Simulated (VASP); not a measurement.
# RbCl: from the relaxed cell to its vibrations

What lattice, stiffness and vibrations does RbCl have at one level of theory? The starting structure is a measured crystal structure from the Crystallography Open Database. All runs use LDA.

Program: VASP 6.6.1. Level of theory: Kohn-Sham DFT with plane waves and PAW; LDA. Results are calculated unless marked as measured.

### Step 1. The starting structure

Symmetry: Fm-3m, No. 225, cubic system. The conventional cell has a = 6.579 Å, b = 6.579 Å, c = 6.579 Å, α = 90.00°, β = 90.00°, γ = 90.00°. Nearest to Rb lie 6 Cl at 3.29 Å. Nearest to Cl lie 6 Rb at 3.29 Å. Farther neighbours and most contacts between anions are not listed.

As a file:

```
Rb Cl
1.0
     0.00000    3.28950    3.28950
     3.28950    0.00000    3.28950
     3.28950    3.28950    0.00000
Rb Cl
1 1
Direct
  0.00000 0.00000 0.00000
  0.50000 0.50000 0.50000
```

### Step 2. Relaxation

This run starts from the cell of an earlier relaxation, which isn't shown; the restart sets up the plane waves anew.

INCAR

```
SYSTEM = RbCl
PREC = Accurate
ENCUT = 500
EDIFF = 1E-07
NELM = 100
ISMEAR = 0
SIGMA = 0.03
LREAL = .FALSE.
ALGO = Normal
GGA = CA
NBANDS = 14
LORBIT = 11
LWAVE = .FALSE.
LCHARG = .FALSE.
KPAR = 4
IBRION = 2
NSW = 50
ISIF = 3
EDIFFG = -0.002
```

POSCAR

```
RbCl
1.0
    0.0000000000      3.1907775798      3.1907775798
    3.1907775798      0.0000000000      3.1907775798
    3.1907775798      3.1907775798      0.0000000000
Rb Cl
1 1
Direct
    0.0000000000      0.0000000000      0.0000000000
    0.5000000000      0.5000000000      0.5000000000
```

KPOINTS

```
Automatic mesh
0
Gamma
6 6 6
0 0 0
```

PAW data sets: Rb_sv and Cl (LDA family, release 64).

The run is started by

```console
$ mpirun -np 4 vasp_std
```

The log of the run:

```text
[banner, memory and clock lines left out]
running    4 mpi-ranks, on    1 nodes
 distrk:  each k-point on    1 cores,    4 groups
 distr:  one band on    1 cores,    1 groups

 POSCAR found type information on POSCAR RbCl
 POSCAR found :  2 types and       2 ions
 LDA part: xc-table for (Slater(with rela. corr.)+CA(PZ))
 , standard interpolation
 POSCAR, INCAR and KPOINTS ok, starting setup
 FFT: planning ... GRIDC
 FFT: planning ... GRID_SOFT
 FFT: planning ... GRID
 WAVECAR not read
 entering main loop
       N       E                     dE             d eps       ncg     rms          rms(c)
DAV:   1     0.786022469119E+02    0.78602E+02   -0.69093E+03   448   0.981E+02
DAV:   2    -0.221444120706E+01   -0.80817E+02   -0.74618E+02   624   0.175E+02
DAV:   3    -0.744954672876E+01   -0.52351E+01   -0.52067E+01   574   0.462E+01
DAV:   4    -0.760836051016E+01   -0.15881E+00   -0.15874E+00   664   0.755E+00
DAV:   5    -0.760961037064E+01   -0.12499E-02   -0.12499E-02   568   0.676E-01    0.372E+00
DAV:   6    -0.729954198150E+01    0.31007E+00   -0.46618E-01   538   0.362E+00    0.287E+00
DAV:   7    -0.726811854245E+01    0.31423E-01   -0.85767E-02   576   0.169E+00    0.150E+00
DAV:   8    -0.726719910630E+01    0.91944E-03   -0.86453E-03   626   0.586E-01    0.151E-01
DAV:   9    -0.726739550962E+01   -0.19640E-03   -0.60907E-04   596   0.138E-01    0.902E-02
DAV:  10    -0.726746941255E+01   -0.73903E-04   -0.66947E-05   474   0.590E-02    0.790E-03
DAV:  11    -0.726747231156E+01   -0.28990E-05   -0.47536E-06   592   0.145E-02    0.400E-03
DAV:  12    -0.726747303779E+01   -0.72623E-06   -0.17355E-06   478   0.859E-03    0.152E-03
DAV:  13    -0.726747299295E+01    0.44845E-07   -0.99842E-08   454   0.235E-03
   1 F= -.72674730E+01 E0= -.72674730E+01  d E =-.726747E+01
 curvature:   0.00 expect dE= 0.000E+00 dE for cont linesearch  0.000E+00
 trial: gam= 0.00000 g(F)=  0.347E-59 g(S)=  0.137E-06 ort = 0.000E+00 (trialstep = 0.100E+01)
 search vector abs. value=  0.137E-06
 reached required accuracy - stopping structural energy minimisation
```

Run time: 5.2 s. Hardware: 4 MPI ranks of Intel Xeon Platinum 8488C (Sapphire Rapids), shared host; peak memory 0.67 GiB.

Lines that name or quote the potential files are left out of all logs, and their timing lines are given in words.

Parts of OUTCAR (step 2):

```text
ion  position               nearest neighbor table
   1  0.000  0.000  0.000-   2 3.19   2 3.19   2 3.19   2 3.19   2 3.19   2 3.19
   2  0.500  0.500  0.500-   1 3.19   1 3.19   1 3.19   1 3.19   1 3.19   1 3.19

  LATTYP: Found a face centered cubic cell.
 ALAT       =     6.3815551596

 Subroutine GETGRP returns: Found 48 space group operations
 (whereof 48 operations were pure point group operations)

The static configuration has the point symmetry O_h .

 Found     16 irreducible k-points:

   k-points           NKPTS =     16   k-points in BZ     NKDIM =     16   number of bands    NBANDS=     14

   dimension x,y,z NGX =    36 NGY =   36 NGZ =   36
   dimension x,y,z NGXF=    72 NGYF=   72 NGZF=   72

   ENCUT  =  500.0 eV  36.75 Ry    6.06 a.u.   8.23  8.23  8.23*2*pi/ulx,y,z

   NELECT =      16.0000    total number of electrons

 k-points in reciprocal lattice and weights: Automatic mesh
   0.00000000  0.00000000  0.00000000       0.005
   0.16666667  0.00000000  0.00000000       0.037
   0.33333333  0.00000000  0.00000000       0.037
   0.50000000  0.00000000  0.00000000       0.019
   0.16666667  0.16666667  0.00000000       0.028
   0.33333333  0.16666667  0.00000000       0.111
   0.50000000  0.16666667  0.00000000       0.111
  -0.33333333  0.16666667  0.00000000       0.111
  -0.16666667  0.16666667  0.00000000       0.056
[...]
-0.33333333  0.33333333  0.16666667       0.111
  -0.33333333  0.50000000  0.16666667       0.056

 average (electrostatic) potential at core
       1 -36.5617       2 -98.1450

 E-fermi :  -1.6156

 k-point     1 :       0.0000    0.0000    0.0000
  band No.  band energies     occupation
    ...
      4      -9.4663      2.00000
      5      -9.4663      2.00000
      6      -1.7675      2.00000
      7      -1.7675      2.00000
      8      -1.7675      2.00000
      9       3.0814      0.00000
     10       5.9788      0.00000
     11       5.9788      0.00000
     12       5.9788      0.00000
     13       7.0932      0.00000
    ...

 k-point     2 :       0.1667    0.0000    0.0000
  band No.  band energies     occupation
    ...
      4      -9.4702      2.00000
      5      -9.4522      2.00000
      6      -2.0996      2.00000
      7      -1.8894      2.00000
      8      -1.8894      2.00000
      9       3.7862      0.00000
     10       5.7889      0.00000
     11       6.3629      0.00000
     12       6.3629      0.00000
     13       7.5738      0.00000
    ...

 k-point     3 :       0.3333    0.0000    0.0000
  band No.  band energies     occupation
    ...
      4      -9.4778      2.00000
      5      -9.4246      2.00000
      6      -2.6312      2.00000
      7      -2.1157      2.00000
      8      -2.1157      2.00000
      9       5.2023      0.00000
     10       5.8563      0.00000
     11       7.4327      0.00000
     12       7.4327      0.00000
     13       8.7694      0.00000
    ...

  Total       -0.0013761     -0.0013761     -0.0013761      0.0000000      0.0000000      0.0000000
  in kB       -0.0339342     -0.0339342     -0.0339342      0.0000000      0.0000000      0.0000000
  external PRESSURE =      -0.0339342 kB  Pullay stress =       0.0000000 kB

  energy-cutoff  :      500.00
  volume of cell :       64.97
      direct lattice vectors                 reciprocal lattice vectors
     0.000000000  3.190777580  3.190777580    -0.156701615  0.156701615  0.156701615
     3.190777580  0.000000000  3.190777580     0.156701615 -0.156701615  0.156701615
     3.190777580  3.190777580  0.000000000     0.156701615  0.156701615 -0.156701615

 POSITION                                       TOTAL-FORCE (eV/Angst)
 -----------------------------------------------------------------------------------
      0.00000      0.00000      0.00000        -0.000000     -0.000000     -0.000000
      3.19078      3.19078      3.19078         0.000000      0.000000      0.000000
 -----------------------------------------------------------------------------------
    total drift:                                0.000000      0.000000      0.000000

  FREE ENERGIE OF THE ION-ELECTRON SYSTEM (eV)
  ---------------------------------------------------
  free  energy   TOTEN  =        -7.2674729929 eV

  energy  without entropy=       -7.2674729929  energy(sigma->0) =       -7.26747299

 reached required accuracy - stopping structural energy minimisation

 total charge
# of ion       s       p       d       tot
------------------------------------------
    1        1.942   5.337   0.031   7.310
    2        1.586   3.543   0.000   5.129
--------------------------------------------------
tot          3.528   8.880   0.031  12.438

[... 3 further parts left out ...]
```

The run keeps the 48 symmetry operations of its start, so it cannot find a distortion of lower symmetry.

The relaxed cell holds 32.486 Å³ an atom, with a = 6.382 Å (-3.0 % against the database cell). Pressures at 0.985 and 1.015 times this volume, from two more relaxations that aren't shown, give a bulk modulus of 22.1 GPa.

### Step 3. Elastic constants

INCAR

```
SYSTEM = RbCl
PREC = Accurate
ENCUT = 700
EDIFF = 1E-08
NELM = 100
ISMEAR = 0
SIGMA = 0.03
LREAL = .FALSE.
ALGO = Normal
GGA = CA
NBANDS = 14
LORBIT = 11
LWAVE = .FALSE.
LCHARG = .FALSE.
KPAR = 4
IBRION = 6
NFREE = 2
POTIM = 0.015
ISIF = 3
NSW = 1
```

POSCAR is that of step 2.

KPOINTS

```
Automatic mesh
0
Gamma
8 8 8
0 0 0
```

The run is started by

```console
$ mpirun -np 4 vasp_std
```

The log of the run:

```text
[... set-up lines as in an earlier step ...]
 entering main loop
       N       E                     dE             d eps       ncg     rms          rms(c)
DAV:   1     0.917987677836E+02    0.91799E+02   -0.82731E+03   812   0.127E+03
DAV:   2    -0.988735643189E+00   -0.92788E+02   -0.83245E+02  1186   0.194E+02
DAV:   3    -0.741603855582E+01   -0.64273E+01   -0.63822E+01  1104   0.526E+01
DAV:   4    -0.760834020860E+01   -0.19230E+00   -0.19226E+00  1150   0.822E+00
[...]
DAV:  12    -0.726765909506E+01   -0.74071E-06   -0.17900E-06   926   0.868E-03    0.169E-03
DAV:  13    -0.726765904929E+01    0.45760E-07   -0.11337E-07  1010   0.237E-03    0.720E-04
DAV:  14    -0.726765904445E+01    0.48444E-08   -0.29077E-08   998   0.113E-03
   1 F= -.72676590E+01 E0= -.72676590E+01  d E =-.177683E-16
[... from here on, the cycles between the ionic steps are left out ...]
   2 F= -.72655621E+01 E0= -.72655621E+01  d E =-.128417E-12
   3 F= -.72648278E+01 E0= -.72648278E+01  d E =-.885256E-25
   4 F= -.72655621E+01 E0= -.72655621E+01  d E =-.129347E-12
   5 F= -.72648278E+01 E0= -.72648278E+01  d E =-.884568E-25
   6 F= -.72655621E+01 E0= -.72655621E+01  d E =-.129408E-12
   7 F= -.72648278E+01 E0= -.72648278E+01  d E =-.886990E-25
   8 F= -.72674433E+01 E0= -.72674433E+01  d E =-.814485E-14
   9 F= -.72674433E+01 E0= -.72674433E+01  d E =-.820916E-14
  10 F= -.72674433E+01 E0= -.72674433E+01  d E =-.821747E-14
  11 F= -.72674433E+01 E0= -.72674433E+01  d E =-.816131E-14
  12 F= -.72674433E+01 E0= -.72674433E+01  d E =-.819359E-14
  13 F= -.72674433E+01 E0= -.72674433E+01  d E =-.817383E-14
  14 F= -.72674773E+01 E0= -.72674773E+01  d E =-.169492E-16
  15 F= -.72674773E+01 E0= -.72674773E+01  d E =-.168970E-16
  16 F= -.72674790E+01 E0= -.72674790E+01  d E =-.169392E-16
  17 F= -.72674790E+01 E0= -.72674790E+01  d E =-.169409E-16
 Finite differences progress:
  Degree of freedom:   8/  8
  Displacement:        2/  2
  Total:              16/ 16
```

Elapsed: 6.1 min, on 4 MPI ranks; peak memory 1.9 GiB.

OUTCAR, selected parts (step 3):

```text
  Total        0.0150521      0.0122141      0.0122141      0.0000000      0.0000000      0.0000000
  in kB        0.3711827      0.3011994      0.3011994      0.0000000      0.0000000      0.0000000
  external PRESSURE =       0.3245272 kB  Pullay stress =       0.0000000 kB

 POSITION                                       TOTAL-FORCE (eV/Angst)
 -----------------------------------------------------------------------------------
      0.00000      0.00000      0.00000        -0.024150      0.000000      0.000000
      3.17578      3.19078      3.19078         0.024150      0.000000      0.000000
 -----------------------------------------------------------------------------------
    total drift:                               -0.000218     -0.000000     -0.000000

  FREE ENERGIE OF THE ION-ELECTRON SYSTEM (eV)
  ---------------------------------------------------
  free  energy   TOTEN  =        -7.2674790065 eV

  energy  without entropy=       -7.2674790065  energy(sigma->0) =       -7.26747901

[... 3 further parts left out ...]
[key lines of the parts left out:]
E-fermi :  -1.6054
```

The last energy, forces and stress in OUTCAR belong to the last displaced cell, not to that of POSCAR.

The elastic tensor has C11 = 54.0, C12 = 5.9, C44 = 4.8 GPa; its Hill averages are a bulk modulus of 21.9 and a shear modulus of 9.8 GPa.

### Step 4. Modes of the relaxed cell

INCAR

```
SYSTEM = RbCl
PREC = Accurate
ENCUT = 500
EDIFF = 1E-08
NELM = 100
ISMEAR = 0
SIGMA = 0.03
LREAL = .FALSE.
ALGO = Normal
GGA = CA
NBANDS = 14
LORBIT = 11
LWAVE = .FALSE.
LCHARG = .FALSE.
KPAR = 4
IBRION = 8
LEPSILON = .TRUE.
LPEAD = .TRUE.
ISIF = 2
```

POSCAR is that of step 3.

KPOINTS

```
Automatic mesh
0
Gamma
12 12 12
0 0 0
```

The run is started by

```console
$ mpirun -np 4 vasp_std
```

The log of the run:

```text
[... set-up lines as in an earlier step ...]
 entering main loop
       N       E                     dE             d eps       ncg     rms          rms(c)
DAV:   1     0.798092440945E+02    0.79809E+02   -0.68206E+03  2016   0.975E+02
DAV:   2    -0.236367866649E+01   -0.82173E+02   -0.74497E+02  2916   0.176E+02
DAV:   3    -0.747452871747E+01   -0.51109E+01   -0.50837E+01  2656   0.455E+01
DAV:   4    -0.760852194918E+01   -0.13399E+00   -0.13395E+00  2866   0.715E+00
[...]
DAV:  12    -0.726747466167E+01   -0.75640E-06   -0.17950E-06  2262   0.870E-03    0.166E-03
DAV:  13    -0.726747461431E+01    0.47359E-07   -0.11484E-07  2582   0.239E-03    0.731E-04
DAV:  14    -0.726747460928E+01    0.50300E-08   -0.29892E-08  2484   0.114E-03
   1 F= -.72674746E+01 E0= -.72674746E+01  d E =-.139027E-14
 Linear response reoptimize wavefunctions to high precision
DAV:   1    -0.726747460948E+01   -0.19736E-09   -0.26618E-09  2204   0.352E-04
DAV:   2    -0.726747460948E+01   -0.90949E-12   -0.91277E-11  1302   0.649E-05
 Linear response to external field (no local field effect), progress :
[...]
RMM:  14    -0.229990652351E+00   -0.34422E-08   -0.17388E-09  9654   0.321E-06    0.168E-06
 first order change of Fermi-energy  -0.17761E-04
 force on displaced ion       1 direction 1 :  -1.618   0.000   0.000
 Born effective charge ion    1 direction 1 :   1.157   0.000   0.000
 Linear response progress:
  Degree of freedom:   2/  2
       N       E                     dE             d eps       ncg     rms          rms(c)
RMM:   1    -0.197419124097E+00   -0.19742E+00   -0.18951E-02  9954   0.221E+00
RMM:   2    -0.194268630103E+00    0.31505E-02   -0.54957E-03  7570   0.388E-01    0.613E-02
RMM:   3    -0.194820146134E+00   -0.55152E-03   -0.25577E-04  8017   0.774E-02    0.269E-02
RMM:   4    -0.195346326856E+00   -0.52618E-03   -0.11076E-04  8190   0.405E-02    0.115E-02
[...]
RMM:  12    -0.195346711887E+00    0.25263E-07    0.37130E-07 11011   0.157E-05    0.184E-06
RMM:  13    -0.195346686508E+00    0.25380E-07   -0.23425E-07 10741   0.687E-06    0.186E-06
RMM:  14    -0.195346686664E+00   -0.15575E-09   -0.33246E-08  9252   0.355E-06    0.109E-06
 first order change of Fermi-energy  -0.89746E-04
 force on displaced ion       2 direction 1 :  -1.612   0.000   0.000
 Born effective charge ion    2 direction 1 :  -1.157   0.000   0.000
 Born effective charges drift removed
 Linear response finished
```

The job ended after 5.1 min (4 MPI ranks; peak memory 2.7 GiB; 20 min of CPU time).

From OUTCAR (step 4):

```text
  Total       -0.0018845     -0.0018845     -0.0018845      0.0000000      0.0000000     -0.0000000
  in kB       -0.0464712     -0.0464712     -0.0464712      0.0000000      0.0000000     -0.0000000
  external PRESSURE =      -0.0464712 kB  Pullay stress =       0.0000000 kB

 MACROSCOPIC STATIC DIELECTRIC TENSOR (including local field effects in DFT)
 ------------------------------------------------------
           2.518710    -0.000000     0.000000
           0.000000     2.518710     0.000000
          -0.000000    -0.000000     2.518710
 ------------------------------------------------------

 MACROSCOPIC STATIC DIELECTRIC TENSOR IONIC CONTRIBUTION
 ------------------------------------------------------
           2.310606     0.000000     0.000000
           0.000000     2.310606     0.000000
           0.000000     0.000000     2.310606
 ------------------------------------------------------

[... 2 parts as in an earlier step ...]

[... 1 further part left out ...]
```

The zone-centre modes at 32.486 Å³ an atom are T1u 132.3 cm⁻¹.

### Step 5. Modes at 0.97 of that volume

Shape and positions were first relaxed at this volume, in a run that isn't shown.

INCAR is that of step 4.

POSCAR

```
RbCl
1.0
    0.0000000000      3.1585452995      3.1585452995
    3.1585452995      0.0000000000      3.1585452995
    3.1585452995      3.1585452995      0.0000000000
Rb Cl
1 1
Direct
    0.0000000000      0.0000000000      0.0000000000
    0.5000000000      0.5000000000      0.5000000000
```

KPOINTS is that of step 4.

The run is started by

```console
$ mpirun -np 4 vasp_std
```

The log of the run:

```text
[... set-up lines as in an earlier step ...]
 entering main loop
       N       E                     dE             d eps       ncg     rms          rms(c)
DAV:   1     0.797994674648E+02    0.79799E+02   -0.69007E+03  2016   0.978E+02
DAV:   2    -0.237008729702E+01   -0.82170E+02   -0.75122E+02  2946   0.177E+02
DAV:   3    -0.747394561859E+01   -0.51039E+01   -0.50764E+01  2710   0.451E+01
DAV:   4    -0.759821953307E+01   -0.12427E+00   -0.12424E+00  2896   0.701E+00
[...]
DAV:  12    -0.726276645152E+01   -0.74114E-06   -0.14405E-06  2184   0.812E-03    0.122E-03
DAV:  13    -0.726276641823E+01    0.33288E-07   -0.91279E-08  2650   0.225E-03    0.698E-04
DAV:  14    -0.726276641585E+01    0.23799E-08   -0.23909E-08  2440   0.105E-03
   1 F= -.72627664E+01 E0= -.72627664E+01  d E =-.616049E-17
 Linear response reoptimize wavefunctions to high precision
DAV:   1    -0.726276641599E+01   -0.14302E-09   -0.16676E-09  1854   0.310E-04
DAV:   2    -0.726276641601E+01   -0.14325E-10   -0.14468E-10  1254   0.926E-05
 Linear response to external field (no local field effect), progress :
[...]
RMM:  13    -0.229486123881E+00   -0.20970E-08    0.10912E-09 10028   0.453E-06    0.137E-06
 first order change of Fermi-energy  -0.11522E-03
 force on displaced ion       1 direction 1 :  -1.860   0.000   0.000
 Born effective charge ion    1 direction 1 :   1.157   0.000   0.000
 Linear response progress:
  Degree of freedom:   2/  2
       N       E                     dE             d eps       ncg     rms          rms(c)
RMM:   1    -0.197319322758E+00   -0.19732E+00   -0.21126E-02  9980   0.222E+00
RMM:   2    -0.194061050955E+00    0.32583E-02   -0.54357E-03  7582   0.390E-01    0.619E-02
RMM:   3    -0.194627353675E+00   -0.56630E-03   -0.25591E-04  7977   0.774E-02    0.274E-02
RMM:   4    -0.195162252757E+00   -0.53490E-03   -0.11294E-04  8254   0.409E-02    0.115E-02
[...]
RMM:  12    -0.195163662820E+00    0.48291E-07    0.14159E-07 11023   0.139E-05    0.177E-06
RMM:  13    -0.195163653304E+00    0.95157E-08   -0.19898E-07 10637   0.667E-06    0.173E-06
RMM:  14    -0.195163650874E+00    0.24305E-08   -0.15128E-08  8691   0.405E-06    0.798E-07
 first order change of Fermi-energy  -0.20866E-04
 force on displaced ion       2 direction 1 :  -1.842   0.000   0.000
 Born effective charge ion    2 direction 1 :  -1.157   0.000   0.000
 Born effective charges drift removed
 Linear response finished
```

Wall time 4.8 min (4 MPI ranks); peak memory 2.6 GiB; 19 min of CPU time.

(Continued in part 2 of 2.)

[Lines on the potential files, build, host, timing and source positions are cut from VASP's logs without a mark.]

[Logs are printed without paths, hosts, clocks, repeated set-up lines and the standing remarks that a program may print on its own settings, such as how far it seeks lower states.]

[Hosts, paths, dates, database ids (printed as entryN), source tags and the programs' standing remarks are cut or masked in the printed files.]
